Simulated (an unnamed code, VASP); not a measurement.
# KZn13 (Fm-3c) in two plane-wave programs

Wanted: the spread between two codes on one cell, functional and k mesh. Of the first pair: The structure shown is the start of the unnamed-code relaxation below; VASP solves that cell, so the two are compared at the walk's first step.

Method: plane waves, with VASP 6.6.1 beside it; PBE, in the unnamed code.

### Step 1. Starting point

It takes space group Fm-3c (No. 226, cubic). Conventional cell: a = 12.167 Å, b = 12.167 Å, c = 12.167 Å, α = 90.00°, β = 90.00°, γ = 90.00°. Nearest to K lie 24 Zn at 3.54 Å. Nearest to Zn lie 10 Zn at 2.56 to 2.89 Å and 2 K at 3.54 Å. Nearest to Zn lie 12 Zn at 2.63 Å. Farther neighbours are not listed.

### Step 2. The unnamed code: relaxation, PBE

The unnamed code runs on its default PAW (the set named soft_2) files.

The two programs are compared at the cell with which this relaxation starts, whose forces are those of its first step.

The input, input.yaml:

```yaml
crystal:
  lattice:
    - [0.0, 6.0834674, 6.0834674]
    - [6.0834674, 0.0, 6.0834674]
    - [6.0834674, 6.0834674, 0.0]
  atoms:
    - { symbol: K, position: [0.25, 0.25, 0.25] }
    - { symbol: K, position: [0.75, 0.75, 0.75] }
    - { symbol: Zn, position: [0.2988761, 0.93849268, 0.06150732] }
    - { symbol: Zn, position: [0.7988761, 0.2011239, 0.56150732] }
    - { symbol: Zn, position: [0.56150732, 0.43849268, 0.7988761] }
    - { symbol: Zn, position: [0.7988761, 0.43849268, 0.2011239] }
    - { symbol: Zn, position: [0.43849268, 0.7988761, 0.56150732] }
    - { symbol: Zn, position: [0.43849268, 0.2011239, 0.7988761] }
    - { symbol: Zn, position: [0.56150732, 0.7988761, 0.2011239] }
    - { symbol: Zn, position: [0.06150732, 0.93849268, 0.7011239] }
    - { symbol: Zn, position: [0.7011239, 0.93849268, 0.2988761] }
    - { symbol: Zn, position: [0.93849268, 0.7011239, 0.06150732] }
    - { symbol: Zn, position: [0.7011239, 0.2988761, 0.06150732] }
    - { symbol: Zn, position: [0.93849268, 0.06150732, 0.2988761] }
    - { symbol: Zn, position: [0.06150732, 0.2988761, 0.93849268] }
    - { symbol: Zn, position: [0.2988761, 0.7011239, 0.93849268] }
    - { symbol: Zn, position: [0.2988761, 0.06150732, 0.7011239] }
    - { symbol: Zn, position: [0.56150732, 0.2011239, 0.43849268] }
    - { symbol: Zn, position: [0.2011239, 0.7988761, 0.43849268] }
    - { symbol: Zn, position: [0.2011239, 0.43849268, 0.56150732] }
    - { symbol: Zn, position: [0.7988761, 0.56150732, 0.43849268] }
    - { symbol: Zn, position: [0.43849268, 0.56150732, 0.2011239] }
    - { symbol: Zn, position: [0.2011239, 0.56150732, 0.7988761] }
    - { symbol: Zn, position: [0.06150732, 0.7011239, 0.2988761] }
    - { symbol: Zn, position: [0.93849268, 0.2988761, 0.7011239] }
    - { symbol: Zn, position: [0.7011239, 0.06150732, 0.93849268] }
    - { symbol: Zn, position: [0.5, 0.5, 0.5] }
    - { symbol: Zn, position: [0.0, 0.0, 0.0] }
basis:
  ecutwfc: 420
  xc_grid: 2
hamiltonian:
  xc: pbe
kpoints:
  mp_grid: { grid: [6, 6, 6] }
scf:
  occupations: { method: fermi_dirac, width: 0.05 }
  max_iter: 150
output:
  forces: true
  stress: true
relax:
  f_tol: 0.01
  max_steps: 60
  cell: {}
checkpoint:
  write: "../pbe.run"
  compress: false
  write_wavefunctions: false
  write_every: 100000
```

On the command line:

```console
> dft run input.yaml --threads 4 --pin off --max-ram 5652MiB --backend cpu --events-out ev --progress --plain --runs-dir out
```

Numbers of over 12 decimals in the logs are rounded to 6 here.

The program printed:

```text
Engine: dft, x86_64-unknown-linux-gnu
Pseudopotentials: kind: paw
Pseudopotential: K, paw, valence charge 9, recommended cutoff 420 eV (normal), K.paw
Pseudopotential: Zn, paw, valence charge 12, recommended cutoff 420 eV (normal), Zn.paw
Functional definition: PBE
  parameter kappa = 0.804
  parameter beta = 0.066725
  exchange = pbe_x(kappa = kappa, mu = beta*pi^2/3)
  correlation = pbe_c(beta = beta)
Crystal: 28 atoms, lattice volume = 450.281 Å³
Basis set: ecut = 420 eV, 8801 PW (Γ), exchange–correlation on 120×120×120 points (8 copies of the dense FFT grid, shifted against one another)
Bands: 198, of which v1, the nominal top of the filled ones, is band 165 counted from 1 (164 counted from 0)
Symmetry: 48 space group operations
Space group: Fm-3c (ITA 226), of the structure as read, at distance tolerance 7.7e-5 Å
k-points: 16 of 216
Non-local potential: K, projectors of the file, l = 0: 3, l = 1: 2, l = 2: 2
Non-local potential: Zn, projectors of the file, l = 0: 2, l = 1: 2, l = 2: 3, l = 3: 1
PAW form: soft (Blöchl's): semilocal exchange-correlation on the pseudo side does not see the compensation charge
PAW one-centre angular grid: K, 110 points (default); XC on 64 Gauss nodes
PAW one-centre angular grid: Zn, 590 points (default); XC on 64 Gauss nodes
Initial density: superposition of atomic densities (neutral atoms: chi_scale 0, normalization atom), corrected by the library's trained network
Initial wavefunctions: pseudopotential atomic-orbital guess
Functional: x = pbe(κ = 0.804, μ = 0.219515), c = pbe(β = 0.066725)
SCF iter   1: F=—  HF=-89372.270011 eV  |F-HF|=—  |Δ(HF+E_count)|=         —  Δρ=1.19e-3  dr2=6.57e-3  ethr=1.77e-3  ⟨swp⟩=5.4  Hψ=12979  notcnv=0  defer=223
preconditioner: auto → Kerker (q_TF=auto, 2.591 Å⁻¹)  [metal: Δε(μ)=0.035 eV  Ē_g=11.207 eV  σ=0.050 eV  W_gap=0.17  n_scr=136 (ndim 8)  ℏωp=31.8 eV  f_vac=0.000  D(μ)=3.54/eV (n_scr^D=14)]
SCF iter   2: F=—  HF=-89372.267251 eV  |F-HF|=—  |Δ(HF+E_count)|=   2.76e-3  Δρ=6.53e-4  dr2=2.42e-3  ethr=1.99e-6  ⟨swp⟩=2.0  Hψ=6245  notcnv=0  defer=291
SCF iter   3: F=—  HF=-89372.267255 eV  |F-HF|=—  |Δ(HF+E_count)|=   4.62e-6  Δρ=4.77e-4  dr2=9.09e-4  ethr=7.34e-7  ⟨swp⟩=2.0  Hψ=5463  notcnv=0  defer=291
SCF iter   4: F=—  HF=-89372.266896 eV  |F-HF|=—  |Δ(HF+E_count)|=   3.59e-4  Δρ=1.43e-4  dr2=2.11e-4  ethr=2.75e-7  ⟨swp⟩=2.0  Hψ=5430  notcnv=0  defer=291
SCF iter   5: F=—  HF=-89372.266846 eV  |F-HF|=—  |Δ(HF+E_count)|=   5.01e-5  Δρ=7.17e-5  dr2=4.04e-5  ethr=6.38e-8  ⟨swp⟩=2.0  Hψ=5470  notcnv=0  defer=291
SCF iter   6: F=—  HF=-89372.267082 eV  |F-HF|=—  |Δ(HF+E_count)|=   2.36e-4  Δρ=4.27e-5  dr2=9.18e-6  ethr=1.23e-8  ⟨swp⟩=2.0  Hψ=5446  notcnv=0  defer=291
SCF iter   7: F=—  HF=-89372.267081 eV  |F-HF|=—  |Δ(HF+E_count)|=   1.66e-6  Δρ=3.40e-5  dr2=5.19e-6  ethr=2.78e-9  ⟨swp⟩=2.0  Hψ=5335  notcnv=0  defer=291
SCF iter   8: F=—  HF=-89372.267079 eV  |F-HF|=—  |Δ(HF+E_count)|=   1.22e-6  Δρ=1.43e-5  dr2=1.45e-6  ethr=1.57e-9  ⟨swp⟩=2.1  Hψ=5263  notcnv=0  defer=291
SCF iter   9: F=—  HF=-89372.267079 eV  |F-HF|=—  |Δ(HF+E_count)|=   3.62e-7  Δρ=3.60e-6  dr2=1.66e-7  ethr=4.39e-10  ⟨swp⟩=2.0  Hψ=5384  notcnv=0  defer=291
SCF iter  10: F=-89372.267079 eV  HF=-89372.267079 eV  |F-HF|=5.15e-9  |Δ(HF+E_count)|=   3.75e-8  Δρ=8.56e-7  dr2=8.04e-9  ethr=3.03e-11  ⟨swp⟩=4.1  Hψ=10997  notcnv=0
SCF 1 converged in 10 iterations: F = -89372.267079 eV  dr2 = 8.04e-9
  greatest PAW one-centre occupation: 0.988 electrons in one spin orbital (limit 2), on the K atom at site 1 (counted from 0), in its partial waves of l = 0
relax step   1: F+E_penalty+E_count = -89372.26707889 eV  Δ(F+E_penalty+E_count) = +0.000e0 eV  max|allowed force component| = 8.516e-2 eV/Å  Δτ_max = 0.0000 Å  P = +3.262 GPa  Ω = 450.281 Å³  (10 SCF iters, dr2 threshold 1.00e-7 eV, accepted)
[...]
relax step   4: F+E_penalty+E_count = -89372.46742688 eV  Δ(F+E_penalty+E_count) = -7.983e-6 eV  max|allowed force component| = 9.964e-4 eV/Å  Δτ_max = 0.0019 Å  P = +0.002 GPa  Ω = 471.318 Å³  energy of the carried Pulay correction = -1.202e-2 eV  (8 SCF iters, dr2 threshold 2.32e-8 eV, accepted)
[...]
relax step   5: F+E_penalty+E_count = -89372.47950558 eV  Δ(F+E_penalty+E_count) = -1.208e-2 eV  max|allowed force component| = 6.991e-4 eV/Å  Δτ_max = 0.0000 Å  P = +0.000 GPa  Ω = 471.318 Å³  stress off target by 3.14e-5 GPa  SCF on the basis re-selected at this cell (its energy is not comparable with the rows above)  (9 SCF iters)
basis re-selected at this cell: Δ(F+E_penalty+E_count) = -1.208e-2 eV, ΔP = -0.002 GPa vs the last step (what re-selecting the basis moved, of the pressure what is left beyond the Pulay correction that the steps carried, after the strain that the cell walked since its last selection, with what the two solves' SCF thresholds leave and, on support functions, any second-order correction that the steps lacked; it is no m [...]
SCF converged after 9 iterations
Free energy (F): -89372.479506 eV
Harris-Foulkes:  -89372.479506 eV  (|F-HF|=4.37e-11)
Internal energy: -89372.450098 eV  (E = F + TS)
E sigma→0 (E₀):  -89372.464802 eV
Entropy (-TS):   -0.029408 eV (-1.050 meV/atom)
Fermi energy:    9.709179 eV
--- Per-component energies (eV) ---
  E_band       = 786.614302
  E_kinetic    = 3916.355484
  E_local      = -45910.514931  (includes V_loc(G=0)·N_el)
  E_nonlocal   = 15886.441223
  E_hartree    = 19410.038085
  E_xc         = -3853.810670
  E_vxc        = -1701.688537  (∫ρ·V_xc dr)
  E_paw        = -48997.274097  (= ΣΔE_a)
  E_vpaw       = -10224.045254  (= ΣTr[D̂ρ^β])
  E_aug_tail   = -0.008987  (compensation charges beyond the density's cutoff)
  E_ewald      = -29823.676206
  E_smearing   = -0.029408  (= −TS)
  E_closure    = -0.000000  (closes the sum)
  Σ components = -89372.479506   (vs F -89372.479506, Δ=0.00e0)
--- Forces (eV/Å), atoms counted from 1 ---
  atom   1  K      0.00000000    -0.00000000     0.00000000
  atom   2  K     -0.00000000     0.00000000    -0.00000000
  atom   3  Zn     0.00000000    -0.00005412    -0.00069910
  atom   4  Zn     0.00069910    -0.00005412     0.00000000
  atom   5  Zn    -0.00069910    -0.00005412    -0.00000000
  atom   6  Zn     0.00005412    -0.00000000    -0.00069910
  atom   7  Zn    -0.00005412    -0.00000000    -0.00069910
  atom   8  Zn     0.00000000    -0.00069910     0.00005412
  atom   9  Zn     0.00000000     0.00069910    -0.00005412
  atom  10  Zn     0.00005412     0.00069910    -0.00000000
  atom  11  Zn    -0.00069910     0.00000000     0.00005412
  atom  12  Zn     0.00069910     0.00000000     0.00005412
  atom  13  Zn    -0.00005412     0.00069910     0.00000000
  atom  14  Zn    -0.00005412    -0.00069910     0.00000000
  atom  15  Zn    -0.00069910    -0.00000000    -0.00005412
  atom  16  Zn     0.00005412    -0.00069910     0.00000000
  atom  17  Zn     0.00069910    -0.00000000    -0.00005412
  atom  18  Zn     0.00005412    -0.00000000     0.00069910
  atom  19  Zn    -0.00069910     0.00005412    -0.00000000
  atom  20  Zn     0.00000000     0.00069910     0.00005412
  atom  21  Zn    -0.00000000    -0.00069910    -0.00005412
  atom  22  Zn     0.00069910     0.00005412     0.00000000
  atom  23  Zn    -0.00005412     0.00000000     0.00069910
  atom  24  Zn     0.00000000    -0.00005412     0.00069910
  atom  25  Zn    -0.00000000     0.00005412    -0.00069910
  atom  26  Zn    -0.00000000     0.00005412     0.00069910
  atom  27  Zn     0.00000000     0.00000000    -0.00000000
  atom  28  Zn     0.00000000    -0.00000000     0.00000000
  max |Σ_I F_I| component: 2.20e-17 eV/Å
--- Stress (GPa, compression-positive) ---
        0.000031       0.000000       0.000000
        0.000000       0.000031       0.000000
        0.000000       0.000000       0.000031
  P = ⅓ Tr σ = 0.0000 GPa (0.000 kbar)
--- Relaxed structure (4 steps of the walk, 4 accepted, 1 SCFs on fresh bases) ---
  F+E_penalty+E_count = -89372.47950558 eV   max|allowed force component| = 6.991e-4 eV/Å   (the final SCF, on the basis selected at the relaxed cell)
  cell:  # Å, volume = 471.3183 Å³
    - [0, 6.176770, 6.176770]
    - [6.176770, 0, 6.176770]
    - [6.176770, 6.176770, 0]
  atoms:
    - { symbol: K, position: [0.25, 0.25, 0.25] }
    - { symbol: K, position: [0.75, 0.75, 0.75] }
    - { symbol: Zn, position: [0.299405, 0.939474, 0.060526] }
    - { symbol: Zn, position: [0.799405, 0.200595, 0.560526] }
    - { symbol: Zn, position: [0.560526, 0.439474, 0.799405] }
    - { symbol: Zn, position: [0.799405, 0.439474, 0.200595] }
    - { symbol: Zn, position: [0.439474, 0.799405, 0.560526] }
    - { symbol: Zn, position: [0.439474, 0.200595, 0.799405] }
    - { symbol: Zn, position: [0.560526, 0.799405, 0.200595] }
    - { symbol: Zn, position: [0.060526, 0.939474, 0.700595] }
    - { symbol: Zn, position: [0.700595, 0.939474, 0.299405] }
    - { symbol: Zn, position: [0.939474, 0.700595, 0.060526] }
    - { symbol: Zn, position: [0.700595, 0.299405, 0.060526] }
    - { symbol: Zn, position: [0.939474, 0.060526, 0.299405] }
    - { symbol: Zn, position: [0.060526, 0.299405, 0.939474] }
    - { symbol: Zn, position: [0.299405, 0.700595, 0.939474] }
    - { symbol: Zn, position: [0.299405, 0.060526, 0.700595] }
    - { symbol: Zn, position: [0.560526, 0.200595, 0.439474] }
    - { symbol: Zn, position: [0.200595, 0.799405, 0.439474] }
    - { symbol: Zn, position: [0.200595, 0.439474, 0.560526] }
    - { symbol: Zn, position: [0.799405, 0.560526, 0.439474] }
    - { symbol: Zn, position: [0.439474, 0.560526, 0.200595] }
    - { symbol: Zn, position: [0.200595, 0.560526, 0.799405] }
    - { symbol: Zn, position: [0.060526, 0.700595, 0.299405] }
    - { symbol: Zn, position: [0.939474, 0.299405, 0.700595] }
    - { symbol: Zn, position: [0.700595, 0.060526, 0.939474] }
    - { symbol: Zn, position: [0.5, 0.5, 0.5] }
    - { symbol: Zn, position: [0, 0, 0] }
```

The job ended after 94 s (4 threads of Intel Xeon Platinum 8488C (Sapphire Rapids), shared host; peak memory 2.8 GiB).

In the SCF lines HF is the Harris–Foulkes energy and dr2 the Hartree energy of the density residual, in eV; the loop may stop once dr2 is under the threshold and the program's other checks hold. Hψ counts applications of the Hamiltonian.

(Part 1 of 3 ends here.)

[Lines on the potential files, build, host, timing and source positions are cut from VASP's logs without a mark.]

[Logs are printed without paths, hosts, clocks, repeated set-up lines and the standing remarks that a program may print on its own settings, such as how far it seeks lower states.]

[Hosts, paths, dates, database ids (printed as entryN), source tags and the programs' standing remarks are cut or masked in the printed files.]

[VASP runs that did not converge can be left out without a line of their own.]
